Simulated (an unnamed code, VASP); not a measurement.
# Al2O3 (Corundum): VASP beside the unnamed code, part 2 of 2

Aim: how closely do two programs agree when they are given the same cell, functional and k mesh? The cell is taken from a series of runs on this material, whose earlier steps may have relaxed, scaled, displaced or heated it; both programs get it as it stands.

VASP 6.6.1 and the unnamed code.

So far. Step 2 (VASP: single point, HSE06): The run ends at a pressure of 0.22 GPa, with forces up to 0.035 eV/Å.

## Step 3: unnamed code: single point, HSE06

Level of this step: the unnamed code beside VASP: Kohn-Sham DFT, plane waves, HSE06 (unnamed code).

The unnamed code runs on its PAW soft_1 files.

The same cell, functional and mesh now go to the unnamed code, which takes its cutoff from its data sets.

input.yaml reads:

```yaml
crystal:
  lattice:
    - [2.38025, 1.3742379782, 4.3102073334]
    - [-2.38025, 1.3742379782, 4.3102073334]
    - [0.0, -2.7484759565, 4.3102073334]
  atoms:
    - { symbol: Al, position: [0.3521823677, 0.3521823677, 0.3521823677] }
    - { symbol: Al, position: [0.1478176323, 0.1478176323, 0.1478176323] }
    - { symbol: Al, position: [0.6478176323, 0.6478176323, 0.6478176323] }
    - { symbol: Al, position: [0.8521823677, 0.8521823677, 0.8521823677] }
    - { symbol: O, position: [0.5563711989, 0.9436288011, 0.25] }
    - { symbol: O, position: [0.25, 0.5563711989, 0.9436288011] }
    - { symbol: O, position: [0.9436288011, 0.25, 0.5563711989] }
    - { symbol: O, position: [0.4436288011, 0.0563711989, 0.75] }
    - { symbol: O, position: [0.75, 0.4436288011, 0.0563711989] }
    - { symbol: O, position: [0.0563711989, 0.75, 0.4436288011] }
kpoints:
  mp_grid: { grid: [4, 4, 4] }
  band_path:
    path:
      - [0.0, 0.0, 0.0]
      - [0.5, 0.5, 0.5]
      - [0.76623952, 0.23376048, 0.5]
      - [0.5, -0.23376048, 0.23376048]
      - [0.5, 0.0, 0.0]
      - [0.36688024, -0.36688024, 0.0]
      - [0.63311976, 0.0, 0.36688024]
      - [0.5, 0.0, 0.5]
    npoints: 1
hamiltonian:
  xc: hse06
  pseudopotentials: { kind: paw, paw: { folder: soft_1 } }
scf:
  occupations: { method: fixed }
  n_extra_bands: 7
output:
  eigenvalues: true
  write_density: true
  write_potential: true
  elf: true
  volumetric_format: npy
```

The run is started by

```console
> dft run input.yaml --threads 3 --pin off --max-ram 92160MiB --backend cuda --events-out ev --progress --plain --runs-dir out --devices 1 --max-vram 13GiB
```

Numbers of over 12 decimals in the logs are rounded to 6 here.

Output:

```text
scf.n_extra_bands = 7 over 24 filled bands (N_el = 48.0): the run solves 31 bands
GPUs: using 1 of 1 available (devices: 1).
Engine: dft, x86_64-unknown-linux-gnu
Pseudopotentials: kind: paw
Pseudopotential: Al, paw, valence charge 3, recommended cutoff 420 eV (normal), soft_1/Al.paw
Pseudopotential: O, paw, valence charge 6, recommended cutoff 420 eV (normal), soft_1/O.paw
Functional definition: HSE06
  parameter a = 0.25
  parameter omega = 0.11/bohr
  exchange = pbe_x - a*pbe_x_sr(omega) + a*exact_x_sr(omega)
  correlation = pbe_c
davidson cushion auto → on  (no smearing: the cushion is to keep the highest requested band from converging to the state above it; pin scf.eigensolver.cushion to override)
device memory: the entry about to start is reckoned to put 1.0 GiB on a device that reports 49.6 GiB free (of which the cap on the GPU budget leaves the run 13.0 GiB)
GPU FFT provider: cuFFT
GPU libraries: cuBLAS 13.8.2, cuFFT 12.4.0, cuSOLVER 12.3.4
Crystal: 10 atoms, lattice volume = 84.593 Å³
Basis set: ecut = 420 eV, 1629 PW (Γ)
Bands: 31, of which v1, the nominal top of the filled ones, is band 24 counted from 1 (23 counted from 0)
Symmetry: 12 space group operations
Space group: R-3c (ITA 167), of the structure as read, at distance tolerance 4.4e-5 Å
k-points: 13 of 64
Non-local potential: Al, projectors of the file, l = 0: 2, l = 1: 2, l = 2: 1
Non-local potential: O, projectors of the file, l = 0: 2, l = 1: 2, l = 2: 1
PAW form: soft (Blöchl's): semilocal exchange-correlation on the pseudo side does not see the compensation charge
PAW frozen core: Al, regenerated for the run's functional, and the local potential with it (the file was generated under x = pbe(κ = 0.804, μ = 0.219515), c = pbe(β = 0.066725))
PAW frozen core: O, regenerated for the run's functional, and the local potential with it (the file was generated under x = pbe(κ = 0.804, μ = 0.219515), c = pbe(β = 0.066725))
PAW one-centre angular grid: Al, 110 points (default); XC on 64 Gauss nodes
PAW one-centre angular grid: O, 110 points (default); XC on 96 Gauss nodes
Initial density: superposition of atomic densities (chi_scale 0.1, normalization cell, long waves kept (reshape's long-wave potential 0.00 eV rms))
Initial wavefunctions: pseudopotential atomic-orbital guess
GPU buffer pool allocated for 46656 grid points (all kernels)
GPU transforms: local potential and band sums: pruned to the plane-wave sphere, on 36×36×36
Functional: x = pbe(κ = 0.804, μ = 0.219515), c = pbe(β = 0.066725), warm-up for x = pbe(κ = 0.804, μ = 0.219515) + 0.25 (exact − pbe) at short range (hse, ω = 0.207870 Å⁻¹), c = pbe(β = 0.066725); HSE06 as pw.x's `hse` composes it (authors' and Libxc's form: `xc: wpbeh`)
SCF iter   1: F=—  HF=-5573.278263 eV  |F-HF|=—  |Δ(HF+E_count)|=         —  Δρ=1.33e-1  dr2=1.39e1  ethr=1.00e-1  ⟨swp⟩=5.0  Hψ=1445  notcnv=0
preconditioner: auto → none  [insulator: Δε(μ)=7.268 eV  Ē_g=17.853 eV  n_scr=20 (ndim 8)  ℏωp=28.0 eV  f_vac=0.000]
SCF iter   2: F=—  HF=-5569.976500 eV  |F-HF|=—  |Δ(HF+E_count)|=    3.30e0  Δρ=6.81e-2  dr2=1.61e0  ethr=2.89e-2  ⟨swp⟩=3.8  Hψ=1181  notcnv=0
SCF iter   3: F=—  HF=-5569.564437 eV  |F-HF|=—  |Δ(HF+E_count)|=   4.12e-1  Δρ=2.12e-2  dr2=1.70e-1  ethr=3.35e-3  ⟨swp⟩=3.2  Hψ=1105  notcnv=0
iter 4 solved again at ethr=5.18e-6 eV; its pass at ethr=3.55e-4 eV (dr2=2.49e-3 eV) is discarded
SCF iter   4: F=-5569.582032 eV  HF=-5569.583375 eV  |F-HF|=1.34e-3  |Δ(HF+E_count)|=   1.89e-2  Δρ=1.93e-3  dr2=2.53e-3  ethr=5.18e-6  ⟨swp⟩=5.4  Hψ=2349  notcnv=0  defer=1
SCF 1 stopped early in 4 iterations: F = -5569.582032 eV  dr2 = 2.53e-3
  greatest PAW one-centre occupation: 0.858 electrons in one spin orbital (limit 2), on the O atom at site 9 (counted from 0), in its partial waves of l = 0
device memory: the entry about to start is reckoned to put 1.6 GiB (of the 1.7 GiB reckoned in all, the device holds 0.1 GiB already) on a device that reports 49.0 GiB free (of which the cap on the GPU budget leaves the run 12.9 GiB)
GPU FFT provider: cuFFT
GPU libraries: cuBLAS 13.8.2, cuFFT 12.4.0, cuSOLVER 12.3.4
Initial density: handed on by an earlier stage of this run
Initial wavefunctions: those handed on with the density
GPU buffer pool allocated for 46656 grid points (all kernels)
GPU transforms: local potential and band sums: pruned to the plane-wave sphere, on 36×36×36
Functional: x = pbe(κ = 0.804, μ = 0.219515) + 0.25 (exact − pbe) at short range (hse, ω = 0.207870 Å⁻¹), c = pbe(β = 0.066725); HSE06 as pw.x's `hse` composes it (authors' and Libxc's form: `xc: wpbeh`)
Exchange kernel: α = 0.2500, screened, ω = 0.2079 Å⁻¹, Wigner–Seitz truncation, v(0) = 1043.3898 eV·Å³, q-mesh 4×4×4, nearest image of the exchange supercell L = 19.04 Å, pair-density grid 24×24×24, without the augmentation charges, whose exchange is taken in its separable form by FFT convolution over the k-point mesh (sized by the pseudopotential files, 27×27×32 at the most), smooth part of the exact exchange by density-matrix convolution in up to 1.59 GiB of GPU memory as planned if the GPU has room (build and FFT work areas not counted)
Frozen-core exchange: fock
SCF iter   1: F=—  HF=-5571.042412 eV  |F-HF|=—  |Δ(HF+E_count)|=         —  Δρ=8.08e-3  dr2=3.87e-2  ethr=5.26e-5  ⟨swp⟩=6.0  Hψ=1740  notcnv=0
preconditioner: auto → none  [insulator: Δε(μ)=8.101 eV  Ē_g=19.484 eV  n_scr=20 (ndim 8)  ℏωp=28.0 eV  f_vac=0.000]
SCF iter   2: F=—  HF=-5571.029259 eV  |F-HF|=—  |Δ(HF+E_count)|=   1.32e-2  Δρ=1.97e-3  dr2=2.84e-3  ethr=5.26e-5  ⟨swp⟩=3.0  Hψ=950  notcnv=0
SCF iter   3: F=—  HF=-5571.042437 eV  |F-HF|=—  |Δ(HF+E_count)|=   1.32e-2  Δρ=1.12e-3  dr2=3.62e-4  ethr=3.48e-6  ⟨swp⟩=4.8  Hψ=1457  notcnv=0
SCF iter   4: F=-5571.042343 eV  HF=-5571.042346 eV  |F-HF|=2.94e-6  |Δ(HF+E_count)|=   9.04e-5  Δρ=8.63e-5  dr2=1.15e-5  ethr=6.88e-7  ⟨swp⟩=2.2  Hψ=900  notcnv=0
SCF 2 stopped early in 4 iterations: F = -5571.042343 eV  dr2 = 1.15e-5
  greatest PAW one-centre occupation: 0.861 electrons in one spin orbital (limit 2), on the O atom at site 9 (counted from 0), in its partial waves of l = 0
hybrid outer 1: dexx = +1.582e-2 eV, tail = 4.87e-5 eV
GPU FFT provider: cuFFT
GPU libraries: cuBLAS 13.8.2, cuFFT 12.4.0, cuSOLVER 12.3.4
GPU buffer pool allocated for 46656 grid points (all kernels)
GPU transforms: local potential and band sums: pruned to the plane-wave sphere, on 36×36×36
Exchange kernel: α = 0.2500, screened, ω = 0.2079 Å⁻¹, Wigner–Seitz truncation, v(0) = 1043.3898 eV·Å³, q-mesh 4×4×4, nearest image of the exchange supercell L = 19.04 Å, pair-density grid 24×24×24, without the augmentation charges, whose exchange is taken in its separable form by FFT convolution over the k-point mesh (sized by the pseudopotential files, 27×27×32 at the most), smooth part of the exact exchange by density-matrix convolution in up to 1.59 GiB of GPU memory as planned if the GPU has room (build and FFT work areas not counted)
Frozen-core exchange: fock
SCF iter   1: F=—  HF=-5571.042591 eV  |F-HF|=—  |Δ(HF+E_count)|=         —  Δρ=1.18e-4  dr2=3.77e-6  ethr=5.07e-7  ⟨swp⟩=4.2  Hψ=989  notcnv=0
preconditioner: auto → none  [insulator: Δε(μ)=8.115 eV  Ē_g=19.466 eV  n_scr=20 (ndim 8)  ℏωp=28.0 eV  f_vac=0.000]
iter 2 solved again at ethr=2.63e-10 eV; its pass at ethr=7.61e-9 eV (dr2=1.26e-7 eV) is discarded
SCF iter   2: F=—  HF=-5571.042592 eV  |F-HF|=—  |Δ(HF+E_count)|=   4.15e-7  Δρ=1.63e-5  dr2=2.29e-7  ethr=2.63e-10  ⟨swp⟩=2.8  Hψ=2366  notcnv=0
SCF iter   3: F=-5571.042593 eV  HF=-5571.042593 eV  |F-HF|=5.43e-8  |Δ(HF+E_count)|=   1.19e-6  Δρ=1.05e-5  dr2=7.65e-8  ethr=2.63e-10  ⟨swp⟩=5.8  Hψ=1503  notcnv=0  defer=1
SCF 3 converged in 3 iterations: F = -5571.042593 eV  dr2 = 7.65e-8
hybrid outer 2: dexx = +1.457e-6 eV, tail = 1.75e-7 eV, Δε = 1.30e-3 eV (about 9.14e-5 eV left of the loop's levels)
the search or the solves at the SCF's close seem to have found levels that the self-consistency loop had missed (the run counts 1). By its estimate they hold under 1e-12 electrons; where the run keeps them, the occupations were computed again with them
device memory: the entry about to start is reckoned to put 0.6 GiB on a device that reports 51.7 GiB free (of which the cap on the GPU budget leaves the run 13.0 GiB)
NSCF: frozen V_eff on 8 k-points
hybrid SCF converged: 2 outer / 7 inner (+4 warm-up), last move |dexx| = 1.46e-6 eV, tail = 1.75e-7 eV
Stability not checked: this state was not tested for a lower state beside it, because the functional holds exact exchange (a hybrid, or Hartree-Fock), whose exchange loop this test does not read (fock_operator; see scf.lower_state_search)
Free energy (F): -5571.042593 eV
Frozen-core exchange: fock
Harris-Foulkes:  -5571.042593 eV  (|F-HF|=5.43e-8)
Internal energy: -5571.042593 eV  (E = F + TS)
E sigma→0 (E₀):  -5571.042593 eV
Fermi energy:    6.522978 eV
--- Per-component energies (eV) ---
  E_band       = -19.235728
  E_kinetic    = 1150.092266
  E_local      = -1958.002224  (includes V_loc(G=0)·N_el)
  E_nonlocal   = 342.728497
  E_hartree    = 748.854319
  E_xc         = -478.181240
  E_vxc        = -545.363067  (∫ρ·V_xc dr)
  E_exx        = -136.501275  (= α·E_x^exact, valence–valence)
  E_paw        = -2838.124610  (= ΣΔE_a)
  E_vpaw       = -233.390258  (= ΣTr[D̂ρ^β])
  E_aug_tail   = 0.004690  (compensation charges beyond the density's cutoff)
  E_ewald      = -2401.573665
  E_core_change = -0.339351  (= ΣΔE_core)
  E_smearing   = -0.000000  (= −TS)
  E_closure    = -0.000000  (closes the sum)
  Σ components = -5571.042593   (vs F -5571.042593, Δ=0.00e0)
--- Band table (eV; the first three rows and the last of 13) ---
  k-point 0: bands = [... 20 lower, 5.8886, 6.4222, 6.4222, 6.5230, 14.6384, 17.5586, 19.4446, 20.1861, ... 3 higher]
  k-point 1: bands = [... 20 lower, 5.6260, 5.9806, 6.2976, 6.3750, 15.9372, 18.6268, 18.6674, 19.2822, ... 3 higher]
  k-point 2: bands = [... 20 lower, 5.4647, 5.4647, 6.1688, 6.1688, 17.9755, 17.9755, 18.2497, 18.2497, ... 3 higher]
  k-point 12: bands = [... 20 lower, 6.0422, 6.0422, 6.0422, 6.0422, 17.1596, 17.1596, 19.6414, 19.6414, ... 3 higher]
```

Run time: 29 s. Hardware: 1 × NVIDIA H100 80GB HBM3 (shared by up to 6 runs) with 3 threads of AMD EPYC 7R13 (Zen 3), shared host; peak memory 1.3 GiB.

## Step 4: Comparison

Known differences besides the potentials themselves: exact exchange at q = 0 is treated differently, which shows on coarse meshes; VASP keeps PBE cores, the unnamed code makes them for the functional; fixed occupations in the unnamed code, narrow Gaussian smearing in VASP; the cutoff is 420 eV in the unnamed code and 520 eV in VASP; VASP takes a coarser grid for exact exchange (PRECFOCK = Fast). Total energies have different zeros and are not compared.

The two programs side by side:

| quantity | unnamed code | VASP | difference |
| --- | --- | --- | --- |
| gap on the k mesh (eV) | 8.115 | 8.090 | +0.025 |

A gap on the mesh is an upper bound, since the band edges may lie between its points.

## Step 5: Summary of results

| Property | Result |
| --- | --- |
| difference in gap on the k mesh (single point, HSE06) | 0.025 eV |

The difference in gap on the k mesh is 0.025 eV (single point, HSE06), within the 0.08 eV picked in this series as the mark of a large difference. How closely two codes agree says nothing of how well the functional describes the real material.

[Lines on the potential files, build, host, timing and source positions are cut from VASP's logs without a mark.]

[Logs are printed without paths, hosts, clocks, repeated set-up lines and the standing remarks that a program may print on its own settings, such as how far it seeks lower states.]

[Hosts, paths, dates, database ids (printed as entryN), source tags and the programs' standing remarks are cut or masked in the printed files.]

[VASP runs that did not converge can be left out without a line of their own.]
